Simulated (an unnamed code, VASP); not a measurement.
# Cross-check of AlP between VASP and the unnamed code, part 2 of 2

One calculation is typed for both programs; each brings its own data sets. How far apart do they land? The cell is taken from a series of runs on this material, whose earlier steps may have relaxed, scaled, displaced or heated it; both programs get it as it stands. Other levels of theory on this material are compared in a session of their own.

VASP 6.6.1 and the unnamed code.

So far: Set-up; VASP: relaxation of cell and atoms, PBEsol; the unnamed code: relaxation of cell and atoms, PBEsol; Differences.

## (5) VASP: dielectric response, PBE

Level of this step: PBE; plane waves and PAW (Al, P) (VASP).

The response to a field tests empty states and converges slowly with the mesh.

INCAR reads:

```
SYSTEM = AlP
PREC = Accurate
ENCUT = 400
EDIFF = 1E-08
NELM = 120
ISMEAR = 0
SIGMA = 0.01
LREAL = .FALSE.
ALGO = Normal
GGA = PE
NBANDS = 10
LORBIT = 11
LWAVE = .FALSE.
LCHARG = .FALSE.
ISIF = 2
LEPSILON = .TRUE.
LASPH = .TRUE.
GGA_COMPAT = .FALSE.
EFERMI = MIDGAP
KPAR = 2
```

POSCAR reads:

```
AlP
1.0
    0.0000000000      2.7536699422      2.7536699422
    2.7536699422      0.0000000000      2.7536699422
    2.7536699422      2.7536699422      0.0000000000
Al P
1 1
Direct
    0.0000000000      0.0000000000      0.0000000000
    0.7500000000      0.7500000000      0.7500000000
```

KPOINTS reads:

```
Automatic mesh
0
Gamma
8 8 8
0 0 0
```

PAW data sets: Al and P (PBE family, release 64).

The run is started by

```
mpirun -np 2 vasp_std
```

Numbers of over 12 decimals in the logs are rounded to 6 here.

Output:

```text
[banner, memory and clock lines left out]
running    2 mpi-ranks, on    1 nodes
[...]
LDA part: xc-table for (Slater+PW92), standard interpolation
 POSCAR, INCAR and KPOINTS ok, starting setup
[...]
entering main loop
       N       E                     dE             d eps       ncg     rms          rms(c)
DAV:   1     0.835476849613E+01    0.83548E+01   -0.26218E+03   588   0.477E+02
DAV:   2    -0.100248523528E+02   -0.18380E+02   -0.17641E+02   798   0.798E+01
DAV:   3    -0.107131622892E+02   -0.68831E+00   -0.68741E+00   746   0.159E+01
DAV:   4    -0.107179162839E+02   -0.47540E-02   -0.47537E-02   708   0.160E+00
[...]
DAV:  14    -0.103763782521E+02    0.42009E-07   -0.22711E-08   676   0.868E-04    0.121E-03
DAV:  15    -0.103763782318E+02    0.20320E-07   -0.37180E-09   340   0.323E-04    0.373E-04
DAV:  16    -0.103763782259E+02    0.58865E-08   -0.85855E-10   306   0.162E-04
   1 F= -.10376378E+02 E0= -.10376378E+02  d E =0.000000E+00
 Linear response reoptimize wavefunctions to high precision
[...]
RMM:  11    -0.932788485876E+00    0.24932E-05   -0.18615E-07  3176   0.209E-04    0.526E-05
RMM:  12    -0.932790308452E+00   -0.18226E-05   -0.60245E-07  2466   0.595E-05    0.533E-06
 change of polarisation eV/A/(eV/A) component  2 :     0.496     1.697     0.276
 dielectric tensor                  component  2 :     2.148     8.355     1.197
 Linear response to external field, progress :
  Direction:   3
       N       E                     dE             d eps       ncg     rms          rms(c)
RMM:   1    -0.894837849499E+00   -0.89484E+00   -0.36973E+00  4312   0.332E+00
RMM:   2    -0.921825288937E+00   -0.26987E-01   -0.13825E-02  3107   0.666E-01    0.146E+00
RMM:   3    -0.873278244093E+00    0.48547E-01   -0.43110E-02  3061   0.932E-01    0.778E-01
RMM:   4    -0.904827160505E+00   -0.31549E-01   -0.29451E-02  3131   0.814E-01    0.231E-01
[...]
RMM:  10    -0.932790957323E+00    0.37485E-05   -0.27520E-08  3409   0.494E-04    0.335E-04
RMM:  11    -0.932788464594E+00    0.24927E-05    0.12790E-08  3162   0.210E-04    0.525E-05
RMM:  12    -0.932790284273E+00   -0.18197E-05    0.93560E-08  2483   0.596E-05    0.533E-06
 change of polarisation eV/A/(eV/A) component  3 :     0.395     0.417     1.697
 dielectric tensor                  component  3 :     1.711     1.807     8.355
 Born effective charges drift removed
```

Hardware: 2 MPI ranks of Intel Xeon Platinum 8375C at 2.90GHz (Ice Lake), shared host.

OUTCAR, selected parts (step 5):

```text
  Total       -0.0186316     -0.0186316     -0.0186316      0.0000000     -0.0000000      0.0000000
  in kB       -0.7148164     -0.7148164     -0.7148164      0.0000000     -0.0000000      0.0000000
  external PRESSURE =      -0.7148164 kB  Pullay stress =       0.0000000 kB

 POSITION                                       TOTAL-FORCE (eV/Angst)
 -----------------------------------------------------------------------------------
      0.00000      0.00000      0.00000         0.000000      0.000000      0.000000
      4.13050      4.13050      4.13050        -0.000000     -0.000000     -0.000000
 -----------------------------------------------------------------------------------
    total drift:                                0.000000      0.000000      0.000000

 MACROSCOPIC STATIC DIELECTRIC TENSOR (including local field effects in DFT)
 ------------------------------------------------------
           8.354839     0.000000    -0.000000
           0.000000     8.354839     0.000000
           0.000000     0.000000     8.354839
 ------------------------------------------------------

[... 1 part as in an earlier step ...]

[... 1 further part left out ...]
```

## (6) the unnamed code: dielectric response, PBE

The same cell, functional and mesh now go to the unnamed code, which takes its cutoff from its data sets.

The cell is taken from a series of runs on this material, whose earlier steps may have relaxed, scaled, displaced or heated it; both programs get it as it stands.

input.yaml reads:

```yaml
crystal:
  lattice:
    - [0.0, 2.7536699422, 2.7536699422]
    - [2.7536699422, 0.0, 2.7536699422]
    - [2.7536699422, 2.7536699422, 0.0]
  atoms:
    - { symbol: Al, position: [0.0, 0.0, 0.0] }
    - { symbol: P, position: [0.75, 0.75, 0.75] }
kpoints:
  mp_grid: { grid: [8, 8, 8] }
hamiltonian:
  xc: pbe
scf:
  occupations: { method: fixed }
output:
  eigenvalues: true
dielectric: {}
```

The run is started by

```
dft run input.yaml --threads 4 --pin off --max-ram 8192MiB --backend cpu --events-out ev --progress --plain --runs-dir out
```

Output:

```text
[...]
Crystal: 2 atoms, lattice volume = 41.760 Å³
Basis set: ecut = 420 eV, 869 PW (Γ), exchange–correlation on 54×54×54 points (8 copies of the dense FFT grid, shifted against one another)
Bands: 8, of which v1, the nominal top of the filled ones, is band 4 counted from 1 (3 counted from 0)
Symmetry: 24 space group operations
k-points: 95 of 512 (irreducible under 4 space group operations, time reversal used)
[...]
site 0:
         2.24557    0.00000    0.00000
         0.00000    2.24557    0.00000
         0.00000    0.00000    2.24557
    site 1:
        -2.24557   -0.00000   -0.00000
        -0.00000   -2.24557   -0.00000
        -0.00000   -0.00000   -2.24557
  Z* charge neutrality: 3.464e-4 e pre-enforcement
  solved inside a basis spanned on kpoints, on 8×8×8 k-points, its susceptibility summed on 12×12×12: ε∞ is read to err by 2.2e-2, Z* by 7.6e-3 e (field_mesh: kpoints solves on kpoints); Z* is corrected for what the basis lacks
[key lines of the parts left out:]
SCF converged after 8 iterations
Free energy (F): -1294.443303 eV
Fermi energy:    4.798403 eV
```

It took 11 s on 4 threads of Arm Neoverse N1, shared host; peak memory 0.38 GiB.

## (7) Side by side

What differs besides the data sets and the points named for the pairs above, as far as they apply: fixed occupations in the unnamed code, narrow Gaussian smearing in VASP; VASP's response is taken on the typed mesh, the unnamed code refines its own for the field response alone; the cutoff is 420 eV in the unnamed code and 400 eV in VASP. Total energies have different zeros and are not compared.

Compared:

| quantity | unnamed code | VASP | difference |
| --- | --- | --- | --- |
| ε∞ xx | 8.12 | 8.35 | -2.81 % |
| ε∞ yy | 8.12 | 8.35 | -2.81 % |
| ε∞ zz | 8.12 | 8.35 | -2.81 % |
| Born charge of Al1 (mean of the diagonal) (e) | 2.25 | 2.26 | -0.02 |
| Born charge of P2 (mean of the diagonal) (e) | -2.25 | -2.26 | +0.02 |

## (8) What came out

| Quantity | Value |
| --- | --- |
| difference in volume (relaxation of cell and atoms, PBEsol) | -0.0032 % |
| difference in ε∞ xx (dielectric response, PBE) | -2.8 % |

**Reading.** The difference in ε∞ xx is -2.8 % (dielectric response, PBE), within the 5 % picked in this series as the mark of a large difference. 5 further pairs of this series are not shown here. Such differences can come from data sets, numerical settings and the points named under the comparisons, not from the functional's error against experiment.

[Lines on the potential files, build, host, timing and source positions are cut from VASP's logs without a mark.]

[Logs are printed without paths, hosts, clocks, repeated set-up lines and the standing remarks that a program may print on its own settings, such as how far it seeks lower states.]

[Hosts, paths, dates, database ids (printed as entryN), source tags and the programs' standing remarks are cut or masked in the printed files.]

[VASP runs that did not converge can be left out without a line of their own.]
